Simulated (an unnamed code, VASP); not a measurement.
This is a calculation of KRuN for the unnamed code.

input.yaml

```yaml
crystal:
  lattice:
    - [2.8411024619, -1.6455321026, 0.0]
    - [2.8411024619, 1.6455321026, 0.0]
    - [-1.8915224924, 0.0, 5.6028914484]
  atoms:
    - { symbol: Ru, position: [0.417378, 0.420285, 0.541313] }
    - { symbol: K, position: [0.916603, 0.933857, 0.064474] }
    - { symbol: "N", position: [0.742326, 0.736378, 0.478139] }
hamiltonian:
  xc: pbe
  pseudopotentials: { kind: paw }
kpoints:
  mp_grid: { grid: [9, 9, 5] }
scf:
  occupations: { method: fermi_dirac, width: 0.05 }
output:
  forces: true
  stress: true
  eigenvalues: true
```

Potentials or basis: unnamed-code PAW.

Launch:

```console
$ dft run input.yaml --threads 2 --pin off --max-ram 5120MiB --backend cpu --events-out ev --progress --plain --runs-dir out
```

Question: Translate it to VASP 6.6.1. Potentials there: VASP PAW PBE potentials, release 64 (Ru_pv, K_sv, N).

Answer: As run (the cutoff follows the program's own potentials):

File INCAR:

```
SYSTEM = KRuN
ALGO = Normal
EDIFF = 1E-7
ENCUT = 520
GGA = PE
ISIF = 2
ISMEAR = -1
LASPH = .TRUE.
LCHARG = .FALSE.
LREAL = .FALSE.
LWAVE = .FALSE.
NBANDS = 21
NELM = 80
PREC = Accurate
SIGMA = 0.05
```

KPOINTS

```
k-points
0
G
  9 9 5
  0 0 0
```

Contents of POSCAR:

```
KRuN
1.0
    2.8411024619     -1.6455321026      0.0000000000
    2.8411024619      1.6455321026      0.0000000000
   -1.8915224924      0.0000000000      5.6028914484
Ru K N
1 1 1
Direct
    0.4173780000      0.4202850000      0.5413130000
    0.9166030000      0.9338570000      0.0644740000
    0.7423260000      0.7363780000      0.4781390000
```

Potentials or basis: VASP PAW PBE potentials, release 64 (Ru_pv, K_sv, N).

The run is started by

```sh
$ cat potpaw_PBE.64/Ru_pv/POTCAR potpaw_PBE.64/K_sv/POTCAR potpaw_PBE.64/N/POTCAR > POTCAR
$ mpirun -np 1 vasp_std > vasp.out
```

Both were run:

|  | VASP | unnamed code | unnamed code less VASP |
| --- | --- | --- | --- |
| gap on the k mesh at the Fermi level (eV) | 0.61 | 0.61 | 0.000 |
| least direct gap on the mesh (eV) | 1.16 | 1.15 | -0.006 |
| pressure (GPa) | 1.0 | 0.9 | -0.13 |
| largest component of the traceless stress (GPa) | 1.81 | 1.75 | -0.058 |
| rms of the force components (eV/Å) | 0.476 | 0.473 | -0.0037 |

Atom by atom the forces differ by 0.006 eV/Å (rms over components). The two sets of potentials don't hold the same shells in valence.

Caveats: an odd mesh through Γ misses points on the zone boundary, where band edges often lie (VASP); odd divisions of the mesh miss points on the zone boundary, where band edges often lie, so the gap on the mesh can be too wide (unnamed code).

Run times:

|  | unnamed code | VASP |
| --- | --- | --- |
| wall time | 8.8 s | not given |
| run on | 2 threads | 1 core |
| processor | Arm Neoverse V1 | AMD EPYC 7R43 (Zen 3) |
| launch command | `dft run input.yaml --threads 2 --pin off --max-ram 5120MiB --backend cpu --events-out ev --progress --plain --runs-dir out` | `mpirun -np 1 vasp_std > vasp.out` |

Each time is that of a single run on a host shared with other jobs, which can slow it. A time includes anything else that the run computed. The unnamed code was a development build.
